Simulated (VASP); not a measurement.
# Li2Pd (P6/mmm) in VASP: further runs

The runs below take Li2Pd through single point, relaxation of shape and atoms at fixed volume, with PBEsol.

Everything below comes from runs of VASP 6.6.1. Logs are shortened: lines on timing, memory, paths and dates and some standing lists are left out, and cuts for length are marked.

### Step 1. The cell of the first run

It takes space group P6/mmm (No. 191, hexagonal). Conventional cell: a = 4.252 Å, b = 4.252 Å, c = 2.676 Å, α = 90.00°, β = 90.00°, γ = 120.00°. Within 3.2 Å of Li (site symmetry -6m2) lie 5 Li at 2.45 to 2.68 Å and 6 Pd at 2.80 Å. Within 3.5 Å of Pd (site symmetry 6/mmm) lie 2 Pd at 2.68 Å and 12 Li at 2.80 Å.

### Step 2. Single point, PBEsol (13.97 Å³/atom)

Contents of INCAR:

```
PREC     = Accurate       # precision mode
ENCUT    = 520            # plane-wave cutoff, eV
EDIFF    = 1E-6           # SCF threshold, eV
ISMEAR   = 0              # smearing method
SIGMA    = 0.1            # smearing width, eV
LREAL    = F              # projectors in reciprocal space
LASPH    = T              # aspherical terms in the spheres
NELM     = 100            # most SCF steps
ALGO     = Normal         # electronic algorithm
ISIF     = 2              # what is computed and relaxed
LWAVE    = F              # write WAVECAR
LCHARG   = F              # write CHGCAR
GGA      = PS             # functional
NBANDS   = 15             # bands
```

Contents of KPOINTS:

```
regular mesh
0
Gamma
  12 12 16
```

Contents of POSCAR:

```
Li2Pd
1.0
    4.2519267402      0.0000000000      0.0000000000
   -2.1259633701      3.6822765720      0.0000000000
    0.0000000000      0.0000000000      2.6761001556
Li Pd
2 1
Direct
    0.3333333333      0.6666666667      0.5000000000
    0.6666666667      0.3333333333      0.5000000000
    0.0000000000      0.0000000000      0.0000000000
```

Potentials or basis: VASP PAW PBE potentials, release 64 (Li_sv, Pd).

Command:

```sh
$ cat potpaw_PBE.64/Li_sv/POTCAR potpaw_PBE.64/Pd/POTCAR > POTCAR
$ mpirun -np 1 vasp_std > vasp.out
```

OUTCAR:

```text
PREC = Accurate
   ENCUT = 520
   EDIFF = 1E-6
   ISMEAR = 0
   LREAL = F
   LASPH = T
   NELM = 100
   ISIF = 2
   GGA = PS

 ion  position               nearest neighbor table
   1  0.333  0.667  0.500-   2 2.45   2 2.45   2 2.45   3 2.80   3 2.80   3 2.80   3 2.80   3 2.80
                             3 2.80
   2  0.667  0.333  0.500-   1 2.45   1 2.45   1 2.45   3 2.80   3 2.80   3 2.80   3 2.80   3 2.80
                             3 2.80
   3  0.000  0.000  0.000-   1 2.80   2 2.80   1 2.80   2 2.80   1 2.80   1 2.80   2 2.80   2 2.80
                             2 2.80   2 2.80   1 2.80   1 2.80

  LATTYP: Found a hexagonal cell.
 ALAT       =     4.2519267402
 C/A-ratio  =     0.6293852926

  Lattice vectors:

 A1 = (   4.2519267402,   0.0000000000,   0.0000000000)
 A2 = (  -2.1259633701,   3.6822765720,   0.0000000000)
 A3 = (   0.0000000000,   0.0000000000,   2.6761001556)

Analysis of symmetry for initial positions (statically):
=====================================================================
 Subroutine PRICEL returns:
 Original cell was already a primitive cell.

 Routine SETGRP: Setting up the symmetry group for a
 hexagonal supercell.

 Subroutine GETGRP returns: Found 24 space group operations
 (whereof 24 operations were pure point group operations)
 out of a pool of 24 trial point group operations.

The static configuration has the point symmetry D_6h.

Analysis of symmetry for dynamics (positions and initial velocities):
=====================================================================
 Subroutine PRICEL returns:
 Original cell was already a primitive cell.

 Routine SETGRP: Setting up the symmetry group for a
 hexagonal supercell.

 Subroutine GETGRP returns: Found 24 space group operations
 (whereof 24 operations were pure point group operations)
 out of a pool of 24 trial point group operations.

The dynamic configuration has the point symmetry D_6h.

 Subroutine INISYM returns: Found 24 space group operations
 (whereof 24 operations are pure point group operations),
 and found     1 'primitive' translations

----------------------------------------------------------------------------------------

                                     Primitive cell

  volume of cell :      41.8991

  direct lattice vectors                    reciprocal lattice vectors
     4.251926740  0.000000000  0.000000000     0.235187495  0.135785564  0.000000000
    -2.125963370  3.682276572  0.000000000     0.000000000  0.271571127  0.000000000
     0.000000000  0.000000000  2.676100156     0.000000000  0.000000000  0.373678092

  length of vectors
     4.251926740  4.251926740  2.676100156     0.271571127  0.271571127  0.373678092
[... 99 lines left out ...]
   EFERMI_NEDOS =   21; number of points for ismear=-14 and -15
   IALGO  =     38    algorithm
   IMIX   =      4    mixing-type and parameters
     AMIX     =   0.40;   BMIX     =  1.00
     AMIX_MAG =   1.60;   BMIX_MAG =  1.00
  volume/ion in A,a.u.               =      13.97        94.25
  Fermi-wavevector in a.u.,A,eV,Ry     =   1.187718  2.244461 19.193383  1.410674
  Thomas-Fermi vector in A             =   2.323863
   LORBIT       =      0    0 simple, 1 ext, 2 COOP (PROOUT), +10 PAW based schemes
   GGA     = PS    functional components
   LHFCALC =     F    Hartree Fock is set to
   AEXX    =    0.0000 exact exchange contribution
   IVDW    =     0    specifies the selected vdW correction
   LEPSILON=     F    determine dielectric tensor
   LRPA    =     F    only Hartree local field effects (RPA)
 non-spin polarized calculation
 Gauss-broadening in eV      SIGMA  =   0.10
  energy-cutoff  :      520.00
  volume of cell :       41.90
 maximum number of plane-waves:      1150
 NGX is ok and might be reduce to    32
   NGX = 15   NGY = 15   NGZ =  9

 number of electron      15.9999980 magnetization

 Free energy of the ion-electron system (eV)
  ---------------------------------------------------
  ext. energy  EPLUGINS =         0.00000000
  ---------------------------------------------------
  free energy    TOTEN  =       -10.89108978 eV

  energy without entropy =      -10.88831621  energy(sigma->0) =      -10.88970299

 E-fermi :   4.4881     XC(G=0):  -9.9558

 val. band max:        4.4744917614   @ k =   0.3333   0.3333   0.3750
 cond. band min:       4.5312914507   @ k =   0.4167   0.0000   0.1875
 fundamental gap:      0.0567996894
 Fermi energy:         4.4881261073

 k-point     1 :       0.0000    0.0000    0.0000
  band No.  band energies     occupation
      1     -40.7103      2.00000
      2     -40.6137      2.00000
      3      -0.7327      2.00000
      4       0.7061      2.00000
      5       1.5029      2.00000
      6       1.5029      2.00000
      7       3.4606      2.00000
      8       3.4606      2.00000
      9       8.4771      0.00000
     10       8.4771      0.00000
     11       9.8985      0.00000
     12       9.8985      0.00000
     13      13.4212      0.00000
     14      14.5834      0.00000
[... 401 lines left out ...]
      2     -40.6331      2.00000
      3      -0.0616      2.00000
      4       1.0387      2.00000
      5       1.6936      2.00000
      6       2.0347      2.00000
      7       3.2223      2.00000
      8       3.2822      2.00000
      9       4.6154      0.07185
     10       5.9774      0.00000
     11      11.2944      0.00000
     12      14.2831      0.00000
     13      15.3228      0.00000
     14      16.8902      0.00000
     15      18.5915      0.00000

 [... further k-points ...]

------------------------ aborting loop because EDIFF is reached ----------------------------------------

  FORCE on cell =-STRESS in cart. coord.  units (eV):
  Direction    XX          YY          ZZ          XY          YZ          ZX
  --------------------------------------------------------------------------------------
  -------------------------------------------------------------------------------------
  Total       -0.4139659     -0.4139659     -0.4168256     -0.0000000     -0.0000000      0.0000000
  in kB      -15.8296241    -15.8296241    -15.9389750     -0.0000000     -0.0000000      0.0000000
  external PRESSURE =     -15.8660744 kB  Pullay stress =       0.0000000 kB

 VOLUME and BASIS-vectors are now :
 -----------------------------------------------------------------------------
  energy-cutoff  :      520.00
  volume of cell :       41.90
      direct lattice vectors                 reciprocal lattice vectors
     4.251926740  0.000000000  0.000000000     0.235187495  0.135785564  0.000000000
    -2.125963370  3.682276572  0.000000000     0.000000000  0.271571127  0.000000000
     0.000000000  0.000000000  2.676100156     0.000000000  0.000000000  0.373678092

 POSITION                                       TOTAL-FORCE (eV/Angst)
 -----------------------------------------------------------------------------------
     -0.00000      2.45485      1.33805         0.000000      0.000000      0.000000
      2.12596      1.22743      1.33805        -0.000000     -0.000000      0.000000
      0.00000      0.00000      0.00000         0.000000      0.000000      0.000000
 -----------------------------------------------------------------------------------
    total drift:                                0.000000     -0.000000     -0.000000

  FREE ENERGIE OF THE ION-ELECTRON SYSTEM (eV)
  ---------------------------------------------------
  free  energy   TOTEN  =       -10.8910897825 eV

  energy  without entropy=      -10.8883162052  energy(sigma->0) =      -10.88970299
```

OSZICAR:

```text
N       E                     dE             d eps       ncg     rms          rms(c)
DAV:   1     0.767201013316E+02    0.76720E+02   -0.70311E+03  5138   0.109E+03
DAV:   2    -0.387709805923E+01   -0.80597E+02   -0.73014E+02  6271   0.241E+02
DAV:   3    -0.112182523087E+02   -0.73412E+01   -0.72002E+01  9738   0.484E+01
DAV:   4    -0.113245697574E+02   -0.10632E+00   -0.10626E+00  5831   0.817E+00
DAV:   5    -0.113265732823E+02   -0.20035E-02   -0.20034E-02  7509   0.833E-01    0.564E+00
DAV:   6    -0.110792180102E+02    0.24736E+00   -0.21003E+00  5620   0.139E+01    0.235E+00
DAV:   7    -0.109037951220E+02    0.17542E+00   -0.35344E-01  5529   0.583E+00    0.779E-01
DAV:   8    -0.108922979969E+02    0.11497E-01   -0.17584E-02  7496   0.857E-01    0.332E-01
DAV:   9    -0.108910293281E+02    0.12687E-02   -0.63487E-03  6477   0.702E-01    0.774E-02
DAV:  10    -0.108910948511E+02   -0.65523E-04   -0.15977E-04  6496   0.116E-01    0.235E-02
DAV:  11    -0.108910900136E+02    0.48375E-05   -0.31904E-05  6889   0.556E-02    0.267E-03
DAV:  12    -0.108910897825E+02    0.23108E-06   -0.52731E-07  5084   0.752E-03
   1 F= -.10891090E+02 E0= -.10889703E+02  d E =-.277358E-02
```

Wall time 94 s (1 thread of AMD EPYC 7R43 (Zen 3), shared host); peak memory 0.19 GiB.

Results:

```
Free energy            : -10.8911 eV
Band gap on the k mesh : zero (bands 8 and 9 overlap by 2.56 eV)
```

Caveat: the cutoff is under 1.25 times the usual one of these potentials, so pressure, stress and relaxed cells hold a basis-set (Pulay) error; the PAW data sets were made with another functional, which shifts forces and pressure a little.

### Step 3. Single point, PBEsol

This run uses another cell than the first one, of 14.02 Å³/atom.

Contents of INCAR:

```
PREC = Accurate ; ENCUT = 520
EDIFF = 1E-7 ; ISMEAR = 0
SIGMA = 0.1 ; LREAL = F
LASPH = T ; NELM = 60
ALGO = Normal ; ISIF = 2
LWAVE = F ; LCHARG = T
GGA = PS ; LELF = T
LVHAR = T ; NBANDS = 15
```

Contents of KPOINTS:

```
Automatic mesh
0
Gamma
  12 12 16
```

Contents of POSCAR:

```
Li2Pd
1.0
    4.2220000000      0.0000000000      0.0000000000
   -2.1110000000      3.6563592548      0.0000000000
    0.0000000000      0.0000000000      2.7240000000
Li Pd
2 1
Direct
    0.3333333333      0.6666666667      0.5000000000
    0.6666666667      0.3333333333      0.5000000000
    0.0000000000      0.0000000000      0.0000000000
```

Potentials or basis: VASP PAW PBE potentials, release 64 (Li_sv, Pd).

Command:

```sh
$ cat potpaw_PBE.64/Li_sv/POTCAR potpaw_PBE.64/Pd/POTCAR > POTCAR
$ mpirun -np 1 vasp_std > vasp.out
```

OUTCAR:

```text
PREC = Accurate
   ENCUT = 520
   EDIFF = 1E-7
   ISMEAR = 0
   LREAL = F
   LASPH = T
   NELM = 60
   ISIF = 2
   GGA = PS

 ion  position               nearest neighbor table
   1  0.333  0.667  0.500-   2 2.44   2 2.44   2 2.44   3 2.79   3 2.79   3 2.79   3 2.79   3 2.79
                             3 2.79
   2  0.667  0.333  0.500-   1 2.44   1 2.44   1 2.44   3 2.79   3 2.79   3 2.79   3 2.79   3 2.79
                             3 2.79
   3  0.000  0.000  0.000-   1 2.79   2 2.79   1 2.79   2 2.79   2 2.79   2 2.79   1 2.79   1 2.79
                             2 2.79   2 2.79   1 2.79   1 2.79

  LATTYP: Found a hexagonal cell.
 ALAT       =     4.2220000000
 C/A-ratio  =     0.6451918522

  Lattice vectors:

 A1 = (   4.2220000000,   0.0000000000,   0.0000000000)
 A2 = (  -2.1110000000,   3.6563592548,   0.0000000000)
 A3 = (   0.0000000000,   0.0000000000,   2.7240000000)

Analysis of symmetry for initial positions (statically):
=====================================================================
 Subroutine PRICEL returns:
 Original cell was already a primitive cell.

 Routine SETGRP: Setting up the symmetry group for a
 hexagonal supercell.

 Subroutine GETGRP returns: Found 24 space group operations
 (whereof 24 operations were pure point group operations)
 out of a pool of 24 trial point group operations.

The static configuration has the point symmetry D_6h.

Analysis of symmetry for dynamics (positions and initial velocities):
=====================================================================
 Subroutine PRICEL returns:
 Original cell was already a primitive cell.

 Routine SETGRP: Setting up the symmetry group for a
 hexagonal supercell.

 Subroutine GETGRP returns: Found 24 space group operations
 (whereof 24 operations were pure point group operations)
 out of a pool of 24 trial point group operations.

The dynamic configuration has the point symmetry D_6h.

 Subroutine INISYM returns: Found 24 space group operations
 (whereof 24 operations are pure point group operations),
 and found     1 'primitive' translations

[... 130 lines left out ...]
  volume of cell :       42.05
 maximum number of plane-waves:      1150
 NGX is ok and might be reduce to    32
   NGX = 15   NGY = 15   NGZ = 11

 number of electron      15.9999996 magnetization

 Free energy of the ion-electron system (eV)
  ---------------------------------------------------
  ext. energy  EPLUGINS =         0.00000000
  ---------------------------------------------------
  free energy    TOTEN  =       -10.88243822 eV

  energy without entropy =      -10.87932317  energy(sigma->0) =      -10.88088070

 E-fermi :   4.4614     XC(G=0):  -9.9434

 val. band max:        4.4143705224   @ k =   0.3333   0.2500   0.0000
 cond. band min:       4.4629754079   @ k =   0.2500   0.1667   0.0625
 fundamental gap:      0.0486048854
 Fermi energy:         4.4614166700

 k-point     1 :       0.0000    0.0000    0.0000
  band No.  band energies     occupation
      1     -40.7463      2.00000
      2     -40.6438      2.00000
      3      -0.7334      2.00000
      4       0.7842      2.00000
      5       1.5119      2.00000
      6       1.5119      2.00000
      7       3.3427      2.00000
      8       3.3427      2.00000
      9       8.6018      0.00000
     10       8.6018      0.00000
     11       9.9761      0.00000
     12       9.9761      0.00000
     13      13.4986      0.00000
     14      14.7254      0.00000
[... 401 lines left out ...]
      2     -40.6644      2.00000
      3      -0.0306      2.00000
      4       1.0881      2.00000
      5       1.6984      2.00000
      6       2.0439      2.00000
      7       3.1227      2.00000
      8       3.1810      2.00000
      9       4.6469      0.00871
     10       6.0396      0.00000
     11      11.3939      0.00000
     12      14.4429      0.00000
     13      15.3716      0.00000
     14      16.4208      0.00000
     15      18.7671      0.00000

 [... further k-points ...]

------------------------ aborting loop because EDIFF is reached ----------------------------------------

  FORCE on cell =-STRESS in cart. coord.  units (eV):
  Direction    XX          YY          ZZ          XY          YZ          ZX
  --------------------------------------------------------------------------------------
  -------------------------------------------------------------------------------------
  Total       -0.2911564     -0.2911564     -1.1040285      0.0000000      0.0000000      0.0000000
  in kB      -11.0933486    -11.0933486    -42.0645930      0.0000000      0.0000000      0.0000000
  external PRESSURE =     -21.4170967 kB  Pullay stress =       0.0000000 kB

 VOLUME and BASIS-vectors are now :
 -----------------------------------------------------------------------------
  energy-cutoff  :      520.00
  volume of cell :       42.05
      direct lattice vectors                 reciprocal lattice vectors
     4.222000000  0.000000000  0.000000000     0.236854571  0.136748050  0.000000000
    -2.111000000  3.656359255  0.000000000     0.000000000  0.273496101  0.000000000
     0.000000000  0.000000000  2.724000000     0.000000000  0.000000000  0.367107195

 POSITION                                       TOTAL-FORCE (eV/Angst)
 -----------------------------------------------------------------------------------
     -0.00000      2.43757      1.36200        -0.000000      0.000000     -0.000000
      2.11100      1.21879      1.36200         0.000000     -0.000000      0.000000
      0.00000      0.00000      0.00000         0.000000      0.000000      0.000000
 -----------------------------------------------------------------------------------
    total drift:                                0.000000     -0.000000     -0.000000

  FREE ENERGIE OF THE ION-ELECTRON SYSTEM (eV)
  ---------------------------------------------------
  free  energy   TOTEN  =       -10.8824382237 eV

  energy  without entropy=      -10.8793231698  energy(sigma->0) =      -10.88088070
```

OSZICAR:

```text
N       E                     dE             d eps       ncg     rms          rms(c)
DAV:   1     0.766685732881E+02    0.76669E+02   -0.69989E+03  5130   0.109E+03
DAV:   2    -0.394538792859E+01   -0.80614E+02   -0.72926E+02  6110   0.240E+02
DAV:   3    -0.111988033392E+02   -0.72534E+01   -0.71124E+01  9794   0.480E+01
DAV:   4    -0.113038505720E+02   -0.10505E+00   -0.10498E+00  5754   0.809E+00
DAV:   5    -0.113057174043E+02   -0.18668E-02   -0.18667E-02  7518   0.818E-01    0.549E+00
DAV:   6    -0.110627601300E+02    0.24296E+00   -0.20518E+00  5648   0.137E+01    0.229E+00
DAV:   7    -0.108944326205E+02    0.16833E+00   -0.33485E-01  5522   0.572E+00    0.762E-01
DAV:   8    -0.108834980161E+02    0.10935E-01   -0.15897E-02  7399   0.814E-01    0.316E-01
DAV:   9    -0.108823818076E+02    0.11162E-02   -0.58922E-03  6639   0.663E-01    0.739E-02
DAV:  10    -0.108824404365E+02   -0.58629E-04   -0.14043E-04  6445   0.109E-01    0.189E-02
DAV:  11    -0.108824386270E+02    0.18095E-05   -0.24667E-05  6978   0.472E-02    0.298E-03
DAV:  12    -0.108824382769E+02    0.35008E-06   -0.54809E-07  6677   0.721E-03    0.610E-04
DAV:  13    -0.108824382237E+02    0.53247E-07   -0.51170E-08  4831   0.179E-03
   1 F= -.10882438E+02 E0= -.10880881E+02  d E =-.311505E-02
```

stdout:

```text
POSCAR found type information on POSCAR LiPd
 POSCAR found :  2 types and       3 ions
 scaLAPACK will be used
 -----------------------------------------------------------------------------
|                                                                             |
|                                                                             |
|     You enforced a specific xc type in the INCAR file but a different       |
|     I HOPE YOU KNOW WHAT YOU ARE DOING!                                     |
|                                                                             |
 -----------------------------------------------------------------------------

 LDA part: xc-table for (Slater+PW92), standard interpolation
 POSCAR, INCAR and KPOINTS ok, starting setup
 FFT: planning ... GRIDC
 FFT: planning ... GRID_SOFT
 FFT: planning ... GRID
 WAVECAR not read
 entering main loop
```

It took 1.8 min on 1 thread of AMD EPYC 7R43 (Zen 3), shared host; peak memory 0.2 GiB.

Results:

```
Free energy            : -10.8824 eV
Band gap on the k mesh : zero (bands 8 and 9 overlap by 2.51 eV)
```

Levels at points of the mesh, in eV from the Fermi level:
```csv
k point,band 4,band 5,band 6,band 7,band 8,band 9,band 10,band 11,band 12,band 13
"(0.00, 0.00, 0.00)",-3.68,-2.95,-2.95,-1.12,-1.12,4.14,4.14,5.51,5.51,9.04
"(0.50, 0.00, 0.00)",-3.32,-2.19,-1.82,-1.73,-1.21,-1.14,0.80,6.99,12.41,12.58
"(0.00, 0.00, 0.50)",-3.19,-3.19,-2.13,-2.13,0.66,1.66,6.55,6.55,7.34,10.47
"(0.50, 0.00, 0.50)",-3.39,-2.57,-1.79,-1.15,0.65,1.26,3.78,6.71,7.00,7.27
```

Caveat: the cutoff is under 1.25 times the usual one of these potentials, so pressure, stress and relaxed cells hold a basis-set (Pulay) error; the PAW data sets were made with another functional, which shifts forces and pressure a little.

(Continued in part 2 of 2.)
